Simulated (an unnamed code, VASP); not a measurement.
# Sr10Li26Si20O63 (glassy 47SiO2-23SrO-30Li2O (mol %)) in two plane-wave programs

One calculation is typed for both programs; each brings its own data sets. How far apart do they land? Of the first pair: The structure shown is the start of the unnamed-code relaxation below; VASP solves that cell, so the two are compared at the walk's first step.

Program: the unnamed code. Level of theory: plane waves, with VASP 6.6.1 beside it; revPBE. Results are calculated unless marked as measured.

## (1) Starting point

The cell holds 119 atoms: 20 Si, 10 Sr, 26 Li and 63 O. Its edges and angles: a = 11.438 Å, b = 11.438 Å, c = 11.438 Å, α = 90.0°, β = 90.0°, γ = 90.0°. As first built, before any earlier steps moved the atoms or strained the cell (in the runner's words): 119 atoms (20 Si, 10 Sr, 26 Li, 63 O) placed at random at 2.99 g/cm^3, melted at 4000 K for 10 ps at fixed volume with the Morse and Coulomb pair potential with partial charges (Pedone, Malavasi, Menziani, Cormack and Segre, J. Phys. Chem. B 110, 11780 (2006)). Quenched from 4000 K to 300 K at 25 K/ps and fixed volume, held 10 ps at zero pressure.

## (2) the unnamed code: relaxation, revPBE

The unnamed code runs on its default PAW (the set named soft_2) files.

The two programs are compared at the cell with which this relaxation starts, whose forces are those of its first step.

File input.yaml:

```yaml
crystal:
  lattice:
    - [11.43824, 0.0, 0.0]
    - [0.0, 11.43824, 0.0]
    - [0.0, 0.0, 11.43824]
  atoms:
    - { symbol: Si, position: [0.65973, 0.79138, 0.84851] }
    - { symbol: Si, position: [0.80255, 0.38797, 0.54823] }
    - { symbol: Si, position: [0.882, 0.25342, 0.78173] }
    - { symbol: Si, position: [0.14932, 0.73572, 0.42947] }
    - { symbol: Si, position: [0.42681, 0.13492, 0.54011] }
    - { symbol: Si, position: [0.90582, 0.90526, 0.08322] }
    - { symbol: Si, position: [0.57375, 0.11251, 0.30804] }
    - { symbol: Si, position: [0.44559, 0.49845, 0.87867] }
    - { symbol: Si, position: [0.06397, 0.18593, 0.24157] }
    - { symbol: Si, position: [0.33853, 0.257, 0.91363] }
    - { symbol: Si, position: [0.23627, 0.38809, 0.30895] }
    - { symbol: Si, position: [0.76006, 0.53229, 0.20613] }
    - { symbol: Si, position: [0.92715, 0.6335, 0.03003] }
    - { symbol: Si, position: [0.09017, 0.85319, 0.75807] }
    - { symbol: Si, position: [0.41612, 0.72113, 0.37713] }
    - { symbol: Si, position: [0.0132, 0.08388, 0.6263] }
    - { symbol: Si, position: [0.30767, 0.38943, 0.58272] }
    - { symbol: Si, position: [0.14252, 0.61811, 0.18046] }
    - { symbol: Si, position: [0.75441, 0.03522, 0.9067] }
    - { symbol: Si, position: [0.86906, 0.69892, 0.68937] }
    - { symbol: Sr, position: [0.36036, 0.9661, 0.78745] }
    - { symbol: Sr, position: [0.86413, 0.86862, 0.39455] }
    - { symbol: Sr, position: [0.60161, 0.26832, 0.77309] }
    - { symbol: Sr, position: [0.54631, 0.41554, 0.41398] }
    - { symbol: Sr, position: [0.3935, 0.68398, 0.65873] }
    - { symbol: Sr, position: [0.62843, 0.83626, 0.20096] }
    - { symbol: Sr, position: [0.82208, 0.27222, 0.08507] }
    - { symbol: Sr, position: [0.65101, 0.9201, 0.58999] }
    - { symbol: Sr, position: [0.4097, 0.72494, 0.02306] }
    - { symbol: Sr, position: [0.13809, 0.05062, 0.97956] }
[... 83 atom lines left out ...]
    - { symbol: O, position: [0.29259, 0.73684, 0.45906] }
    - { symbol: O, position: [0.14778, 0.70939, 0.29071] }
    - { symbol: O, position: [0.88955, 0.76942, 0.03876] }
    - { symbol: O, position: [0.72307, 0.92595, 0.82958] }
    - { symbol: O, position: [0.49914, 0.05152, 0.21412] }
    - { symbol: O, position: [0.98398, 0.19816, 0.71317] }
kpoints:
  mp_grid: { grid: [1, 1, 1] }
hamiltonian:
  xc: revpbe
scf:
  occupations: { method: fixed }
output:
  forces: true
relax:
  f_tol: 0.05
  max_steps: 150
  cell: {}
```

The run is started by

```bash
dft run input.yaml --threads 4 --pin off --max-ram 8192MiB --backend cpu --events-out ev --progress --plain --runs-dir out
```

Numbers of over 12 decimals in the logs are rounded to 6 here.

What it wrote:

```text
Engine: dft, aarch64-unknown-linux-gnu
Pseudopotentials: kind: paw
Pseudopotential: Si, paw, valence charge 4, recommended cutoff 420 eV (normal), Si.paw
Pseudopotential: Sr, paw, valence charge 10, recommended cutoff 420 eV (normal), Sr.paw
Pseudopotential: Li, paw, valence charge 3, recommended cutoff 420 eV (normal), Li.paw
Pseudopotential: O, paw, valence charge 6, recommended cutoff 420 eV (normal), O.paw
Functional definition: revPBE
  parameter kappa = 1.245
  parameter beta = 0.066725
  exchange = pbe_x(kappa = kappa, mu = beta*pi^2/3)
  correlation = pbe_c(beta = beta)
Crystal: 119 atoms, lattice volume = 1496.503 Å³
Basis set: ecut = 420 eV, 29279 PW (Γ), exchange–correlation on 160×160×160 points (8 copies of the dense FFT grid, shifted against one another)
Bands: 437, of which v1, the nominal top of the filled ones, is band 318 counted from 1 (317 counted from 0)
Symmetry: 1 space group operations
Space group: P1 (ITA 1), of the structure as read, at distance tolerance 1.1e-4 Å
k-points: 1
Non-local potential: Si, projectors of the file, l = 0: 2, l = 1: 2, l = 2: 2
Non-local potential: Sr, projectors of the file, l = 0: 3, l = 1: 2, l = 2: 2
Non-local potential: Li, projectors of the file, l = 0: 3, l = 1: 2, l = 2: 1
Non-local potential: O, projectors of the file, l = 0: 2, l = 1: 2, l = 2: 1
PAW form: soft (Blöchl's): semilocal exchange-correlation on the pseudo side does not see the compensation charge
PAW frozen core: Si, regenerated for the run's functional, and the local potential with it (the file was generated under x = pbe(κ = 0.804, μ = 0.219515), c = pbe(β = 0.066725))
PAW frozen core: Sr, regenerated for the run's functional, and the local potential with it (the file was generated under x = pbe(κ = 0.804, μ = 0.219515), c = pbe(β = 0.066725))
PAW frozen core: O, regenerated for the run's functional, and the local potential with it (the file was generated under x = pbe(κ = 0.804, μ = 0.219515), c = pbe(β = 0.066725))
PAW one-centre angular grid: Si, 110 points (default); XC on 64 Gauss nodes
PAW one-centre angular grid: Sr, 110 points (default); XC on 64 Gauss nodes
PAW one-centre angular grid: Li, 110 points (default); XC on 64 Gauss nodes
PAW one-centre angular grid: O, 110 points (default); XC on 64 Gauss nodes
Initial density: superposition of atomic densities (neutral atoms: chi_scale 0, normalization atom), corrected by the library's trained network
Initial wavefunctions: pseudopotential atomic-orbital guess
Functional: x = revpbe(κ = 1.245, μ = 0.219515), c = pbe(β = 0.066725)
SCF iter   1: F=—  HF=-89552.035788 eV  |F-HF|=—  |Δ(HF+E_count)|=         —  Δρ=4.08e-3  dr2=3.17e-1  ethr=1.77e-3  ⟨swp⟩=6.0  Hψ=1494  notcnv=0  defer=116
preconditioner: auto → Resta (q_TF=auto, 2.366 Å⁻¹)  ε∞=3.1  [insulator: Δε(μ)=3.290 eV  Ē_g=15.751 eV  n_scr=340 (ndim 8)  ℏωp=22.8 eV  f_vac=0.064  ε∞_Penn≈3.1]
SCF iter   2: F=—  HF=-89552.008421 eV  |F-HF|=—  |Δ(HF+E_count)|=   2.74e-2  Δρ=2.23e-3  dr2=5.03e-2  ethr=4.99e-5  ⟨swp⟩=4.0  Hψ=642  notcnv=0  defer=117
SCF iter   3: F=—  HF=-89552.010608 eV  |F-HF|=—  |Δ(HF+E_count)|=   2.19e-3  Δρ=9.75e-4  dr2=1.81e-2  ethr=7.90e-6  ⟨swp⟩=3.0  Hψ=533  notcnv=0  defer=96
automatic band count: iteration 3 solves 416 bands in place of 437: the levels show a gap, and the empty bands left out lie too high to hold charge; the band table lists the bands solved (type scf.n_extra_bands for more)
SCF iter   4: F=—  HF=-89552.013729 eV  |F-HF|=—  |Δ(HF+E_count)|=   3.12e-3  Δρ=3.93e-4  dr2=2.35e-3  ethr=2.84e-6  ⟨swp⟩=3.0  Hψ=549  notcnv=0  defer=96
SCF iter   5: F=—  HF=-89552.014129 eV  |F-HF|=—  |Δ(HF+E_count)|=   4.00e-4  Δρ=1.47e-4  dr2=3.06e-4  ethr=3.70e-7  ⟨swp⟩=3.0  Hψ=649  notcnv=0  defer=96
SCF iter   6: F=—  HF=-89552.014554 eV  |F-HF|=—  |Δ(HF+E_count)|=   4.25e-4  Δρ=6.69e-5  dr2=5.97e-5  ethr=4.81e-8  ⟨swp⟩=2.0  Hψ=605  notcnv=0  defer=96
SCF iter   7: F=—  HF=-89552.013988 eV  |F-HF|=—  |Δ(HF+E_count)|=   5.65e-4  Δρ=2.62e-5  dr2=9.48e-6  ethr=9.39e-9  ⟨swp⟩=2.0  Hψ=639  notcnv=0  defer=96
SCF iter   8: F=—  HF=-89552.014000 eV  |F-HF|=—  |Δ(HF+E_count)|=   1.19e-5  Δρ=9.66e-6  dr2=1.38e-6  ethr=1.49e-9  ⟨swp⟩=2.0  Hψ=564  notcnv=0  defer=96
SCF iter   9: F=—  HF=-89552.014003 eV  |F-HF|=—  |Δ(HF+E_count)|=   2.94e-6  Δρ=6.97e-6  dr2=6.65e-7  ethr=2.17e-10  ⟨swp⟩=2.0  Hψ=628  notcnv=0  defer=96
SCF iter  10: F=-89552.014003 eV  HF=-89552.014003 eV  |F-HF|=5.43e-8  |Δ(HF+E_count)|=   2.56e-7  Δρ=1.64e-6  dr2=4.17e-8  ethr=1.57e-11  ⟨swp⟩=3.0  Hψ=1339  notcnv=0
SCF 1 converged in 10 iterations: F = -89552.014003 eV  dr2 = 4.17e-8
  greatest PAW one-centre occupation: 1.000 electrons in one spin orbital (limit 2), on the Li atom at site 49 (counted from 0), in its partial waves of l = 0
[...]
- { symbol: Si, position: [0.894612, 0.641242, 0.059816] }
    - { symbol: Si, position: [0.104327, 0.859740, 0.742916] }
    - { symbol: Si, position: [0.435589, 0.702060, 0.366402] }
    - { symbol: Si, position: [0.015766, 0.094862, 0.633885] }
    - { symbol: Si, position: [0.302546, 0.384680, 0.566879] }
    - { symbol: Si, position: [0.140533, 0.629422, 0.166070] }
    - { symbol: Si, position: [0.734810, 0.035466, 0.911931] }
    - { symbol: Si, position: [0.859660, 0.718636, 0.683914] }
    - { symbol: Sr, position: [0.394968, 0.987508, 0.769739] }
    - { symbol: Sr, position: [0.924235, 0.879692, 0.449895] }
    - { symbol: Sr, position: [0.602250, 0.266876, 0.803434] }
    - { symbol: Sr, position: [0.530346, 0.404046, 0.432921] }
    - { symbol: Sr, position: [0.393427, 0.668796, 0.644714] }
    - { symbol: Sr, position: [0.659836, 0.806779, 0.189035] }
    - { symbol: Sr, position: [0.842131, 0.268564, 0.088356] }
    - { symbol: Sr, position: [0.627386, 0.900819, 0.565897] }
    - { symbol: Sr, position: [0.395554, 0.727654, -0.00601163] }
    - { symbol: Sr, position: [0.144938, 0.046088, 0.961483] }
    - { symbol: Li, position: [0.683707, 0.477139, 0.971865] }
    - { symbol: Li, position: [0.256002, 0.900951, 0.529146] }
    - { symbol: Li, position: [0.084579, 0.682093, 0.912494] }
    - { symbol: Li, position: [0.813985, 0.069666, 0.276067] }
    - { symbol: Li, position: [0.251652, 0.439776, 0.806862] }
    - { symbol: Li, position: [0.202511, 0.097753, 0.437353] }
    - { symbol: Li, position: [0.703727, 0.639876, 0.470029] }
    - { symbol: Li, position: [0.551949, 0.373943, 0.103849] }
    - { symbol: Li, position: [0.694393, 0.547777, 0.714173] }
    - { symbol: Li, position: [0.125469, 0.956848, 0.252986] }
    - { symbol: Li, position: [0.223451, 0.209082, 0.688894] }
    - { symbol: Li, position: [0.723938, 0.305782, 0.307484] }
    - { symbol: Li, position: [0.063027, 0.317818, 0.582115] }
    - { symbol: Li, position: [0.448630, 0.038587, 0.047885] }
    - { symbol: Li, position: [0.171609, 0.830268, 0.042240] }
    - { symbol: Li, position: [0.768826, 0.133814, 0.498853] }
    - { symbol: Li, position: [0.340141, 0.192216, 0.205131] }
    - { symbol: Li, position: [0.949896, 0.332532, 0.359828] }
    - { symbol: Li, position: [0.940671, 0.608764, 0.331716] }
    - { symbol: Li, position: [0.387747, 0.906048, 0.189778] }
    - { symbol: Li, position: [0.076082, 0.320843, 0.976265] }
    - { symbol: Li, position: [0.479425, 0.534519, 0.202853] }
    - { symbol: Li, position: [-0.00610542, 0.554404, 0.558514] }
    - { symbol: Li, position: [0.589326, 0.185839, 0.065298] }
    - { symbol: Li, position: [0.926329, 0.499600, 0.828616] }
    - { symbol: Li, position: [0.303544, 0.432960, 0.085816] }
    - { symbol: O, position: [0.112523, 0.157437, 0.556010] }
    - { symbol: O, position: [0.733220, 0.287890, 0.470990] }
    - { symbol: O, position: [0.406257, 0.205574, 0.045477] }
    - { symbol: O, position: [0.134072, 0.884130, 0.408161] }
    - { symbol: O, position: [0.198414, 0.512629, 0.219946] }
    - { symbol: O, position: [0.450294, 0.762298, 0.235822] }
    - { symbol: O, position: [0.791796, 0.759944, 0.560360] }
    - { symbol: O, position: [0.116427, 0.836448, 0.881296] }
    - { symbol: O, position: [0.703262, 0.489429, 0.557586] }
    - { symbol: O, position: [0.588892, 0.505946, 0.832313] }
    - { symbol: O, position: [0.792178, 0.322191, 0.696413] }
    - { symbol: O, position: [0.083710, 1.000027, 0.724985] }
    - { symbol: O, position: [0.226192, 0.829945, 0.678319] }
    - { symbol: O, position: [0.685986, 0.017283, 0.396587] }
    - { symbol: O, position: [0.828010, 0.999589, 1.022227] }
    - { symbol: O, position: [0.665821, 0.176464, 0.230624] }
    - { symbol: O, position: [0.622729, 0.453359, 0.235897] }
    - { symbol: O, position: [0.371129, 0.258325, 0.549966] }
    - { symbol: O, position: [0.850503, 0.913490, 0.237910] }
    - { symbol: O, position: [0.604572, 0.074670, 0.944988] }
    - { symbol: O, position: [0.106951, 0.318730, 0.277491] }
    - { symbol: O, position: [0.532351, 0.818834, 0.748905] }
    - { symbol: O, position: [0.535659, 0.108026, 0.638445] }
    - { symbol: O, position: [0.230107, 0.414960, 0.440580] }
[...]
- { symbol: O, position: [0.768022, 0.625726, 0.311629] }
    - { symbol: O, position: [0.660129, 0.320973, 1.000215] }
    - { symbol: O, position: [0.304998, 0.734160, 0.437202] }
    - { symbol: O, position: [0.173397, 0.738165, 0.246723] }
    - { symbol: O, position: [0.861785, 0.777476, 0.063264] }
    - { symbol: O, position: [0.723649, 0.932613, 0.819164] }
    - { symbol: O, position: [0.511419, 0.00901156, 0.218383] }
    - { symbol: O, position: [0.990914, 0.197591, 0.729304] }
```

It took 11 min on 4 threads of Arm Neoverse V2, shared host; peak memory 1.9 GiB.

The column dr2 measures how far the density is from self-consistency, as an energy; F and HF (Harris–Foulkes) agree once it is small.

## (3) VASP: single point, revPBE, start cell, pair 1

The same cell, functional and mesh now go to VASP, with its own data sets.

Lines of VASP's logs that name or quote its potential files are left out.

File INCAR:

```
SYSTEM = Sr10Li26Si20O63
PREC = Accurate
ENCUT = 650
EDIFF = 1E-06
NELM = 120
ISMEAR = 0
SIGMA = 0.01
LREAL = Auto
ALGO = Normal
GGA = RE
NBANDS = 416
LORBIT = 11
LWAVE = .FALSE.
LCHARG = .FALSE.
ISIF = 2
LASPH = .TRUE.
GGA_COMPAT = .FALSE.
EFERMI = MIDGAP
NCORE = 4
```

File POSCAR:

```
Sr10Li26Si20O63
1.0
   11.4382400000      0.0000000000      0.0000000000
    0.0000000000     11.4382400000      0.0000000000
    0.0000000000      0.0000000000     11.4382400000
Si Sr Li O
20 10 26 63
Direct
    0.6597343647      0.7913804921      0.8485134077
    0.8025535397      0.3879705269      0.5482311964
    0.8819975800      0.2534218551      0.7817286576
    0.1493236722      0.7357163340      0.4294716670
    0.4268139154      0.1349158612      0.5401093175
    0.9058211753      0.9052616486      0.0832208452
    0.5737508568      0.1125085678      0.3080369008
    0.4455930283      0.4984508106      0.8786666480
    0.0639696317      0.1859289541      0.2415668844
    0.3385311027      0.2569975800      0.9136283204
    0.2362688665      0.3880929234      0.3089461316
    0.7600557428      0.5322934298      0.2061331114
    0.9271531285      0.6334978109      0.0300308439
    0.0901712152      0.8531907007      0.7580711718
    0.4161217110      0.7211336709      0.3771296983
    0.0132013317      0.0838765404      0.6263026480
    0.3076697114      0.3894305418      0.5827207682
    0.1425219265      0.6181108282      0.1804560842
    0.7544080208      0.0352239505      0.9067041783
    0.8690585265      0.6989187148      0.6893717915
    0.3603613843      0.9661014282      0.7874463204
    0.8641276980      0.8686213963      0.3945537076
    0.6016135349      0.2683192519      0.7730909650
    0.5463078236      0.4155359566      0.4139797731
    0.3934958525      0.6839776049      0.6587289653
    0.6284271007      0.8362562772      0.2009574900
    0.8220757739      0.2722184532      0.0850742772
    0.6510092462      0.9200978472      0.5899858720
    0.4096958973      0.7249367035      0.0230629887
    0.1380894263      0.0506196758      0.9795562954
[... 83 atom lines left out ...]
    0.2925887199      0.7368441299      0.4590566381
    0.1477762313      0.7093923541      0.2907090601
    0.8895511897      0.7694190715      0.0387559625
    0.7230657863      0.9259466491      0.8295769279
    0.4991414763      0.0515201639      0.2141238512
    0.9839800529      0.1981598568      0.7131691589
```

File KPOINTS:

```
Automatic mesh
0
Gamma
1 1 1
0 0 0
```

The projector-augmented-wave data sets are Si, Sr_sv, Li_sv and O (PBE family, release 64).

The run is started by

```bash
mpirun -np 16 vasp_gam
```

What it wrote:

```text
[banner, memory and clock lines left out]
running   16 mpi-ranks, on    1 nodes
[...]
|                                                                             |
|               ----> ADVICE to this user running VASP <----                  |
|                                                                             |
|     You enforced a specific xc type in the INCAR file but a different       |
|     [... a line on the potential file left out ...]
|     I HOPE YOU KNOW WHAT YOU ARE DOING!                                     |
|                                                                             |

 LDA part: xc-table for (Slater+PW92), standard interpolation
 POSCAR, INCAR and KPOINTS ok, starting setup
[...]
entering main loop
       N       E                     dE             d eps       ncg     rms          rms(c)
DAV:   1     0.779752179520E+04    0.77975E+04   -0.40453E+05   832   0.191E+03
DAV:   2    -0.467064776507E+02   -0.78442E+04   -0.74165E+04  1000   0.476E+02
DAV:   3    -0.802772259378E+03   -0.75607E+03   -0.74988E+03  1024   0.154E+02
DAV:   4    -0.860562456208E+03   -0.57790E+02   -0.57424E+02  1408   0.335E+01
[...]
DAV:  18    -0.751279180484E+03   -0.26045E-06   -0.67025E-05  1048   0.147E-02    0.120E-02
DAV:  19    -0.751279181361E+03   -0.87779E-06   -0.11810E-05   976   0.100E-02    0.498E-03
DAV:  20    -0.751279182164E+03   -0.80209E-06   -0.68380E-06   968   0.636E-03
   1 F= -.75127918E+03 E0= -.75127918E+03  d E =0.000000E+00
```

OUTCAR, selected parts (step 3):

```text
  Total       47.9952541     62.3282917     60.9694246      6.3592568     14.3132038     -5.2619395
  in kB       51.3843969     66.7295494     65.2747270      6.8083101     15.3239181     -5.6335068
  external PRESSURE =      61.1295578 kB  Pullay stress =       0.0000000 kB

 POSITION                                       TOTAL-FORCE (eV/Angst)
 -----------------------------------------------------------------------------------
      7.54620      9.05200      9.70550         0.070491      1.393323      0.486125
      9.17980      4.43770      6.27080        -0.664029     -2.858263     -0.281639
     10.08850      2.89870      8.94160        -3.148138      1.279997      0.107717
      1.70800      8.41530      4.91240         1.489621      1.016845     -0.908338
      4.88200      1.54320      6.17790         1.707789     -1.787296      1.744281
     10.36100     10.35460      0.95190         1.009118     -1.567741     -0.424006
[...]
7.68310      0.28490      4.19610         1.521878     -1.208297      1.007375
      9.90850     11.39280     11.17360         3.358891      0.005958      1.285887
      7.41770      2.44620      2.72930         0.707392      0.392576     -0.065895
      7.21830      5.55980      2.38920        -3.289802     -0.816652     -0.306472
      4.25150      2.91860      6.62430        -2.093164      2.782146      0.805376
      9.33510     10.67120      2.12640        -0.886298      0.458314      1.964516
      7.44030      0.76940     11.28420        -2.658326      0.881403      1.801789
[...]
-----------------------------------------------------------------------------------
    total drift:                               -0.004738      0.010738     -0.006049

  FREE ENERGIE OF THE ION-ELECTRON SYSTEM (eV)
  ---------------------------------------------------
  free  energy   TOTEN  =      -751.2791821636 eV

  energy  without entropy=     -751.2791821636  energy(sigma->0) =     -751.27918216

[... 3 further parts left out ...]
[key lines of the parts left out:]
E-fermi :   4.3248
```

The PAW data sets were made with PBE, which is usual practice but a small mismatch for other functionals.

## (4) Differences

Known differences besides the potentials themselves: fixed occupations in the unnamed code, narrow Gaussian smearing in VASP; the cutoff is 420 eV in the unnamed code and 650 eV in VASP (PREC = Accurate, projectors in real space); the unnamed code makes its cores anew for this functional, VASP keeps those of its PBE data sets. Total energies have different zeros and are not compared.

Forces on 10 of the 119 atoms, those with the largest forces and the largest differences (eV/Å; atoms numbered as in POSCAR):

```
atom         unnamed x, y, z            VASP x, y, z
Si14  -1.362, -0.074, -4.037  -1.411, -0.059, -4.048
Si16   -2.623, -1.445, 0.149   -2.609, -1.425, 0.217
Si17   0.561, -2.008, -1.720   0.556, -2.071, -1.776
Si19   -0.027, 0.987, -0.877    0.021, 1.020, -0.935
 O59    3.394, -2.902, 4.059    3.417, -2.915, 4.063
 O64     1.073, 0.452, 6.740     1.075, 0.436, 6.757
 O98   -2.127, -3.032, 1.676   -2.142, -3.069, 1.699
O102    -4.306, 2.989, 1.786    -4.327, 3.009, 1.792
O111   0.410, -4.684, -1.890   0.398, -4.712, -1.904
O118  -3.009, -1.780, -3.362  -3.040, -1.795, -3.394
```

The forces differ by 21 meV/Å r.m.s., which is 1.5 % of the r.m.s. force of 1.410 eV/Å (both taken over all components).

## (5) the unnamed code: relaxation, revPBE

This run makes the geometry at which the two programs are then compared. The cell compared in this pair holds 1552.82 Å³, against 1496.50 Å³ for the pair before.

The structure compared here is the end of the unnamed-code relaxation.

This is the run of step 2 again, met here at its other cell.

(Continued in part 2 of 2.)

[Lines on the potential files, build, host, timing and source positions are cut from VASP's logs without a mark.]

[Logs are printed without paths, hosts, clocks, repeated set-up lines and the standing remarks that a program may print on its own settings, such as how far it seeks lower states.]

[Hosts, paths, dates, database ids (printed as entryN), source tags and the programs' standing remarks are cut or masked in the printed files.]

[VASP runs that did not converge can be left out without a line of their own.]
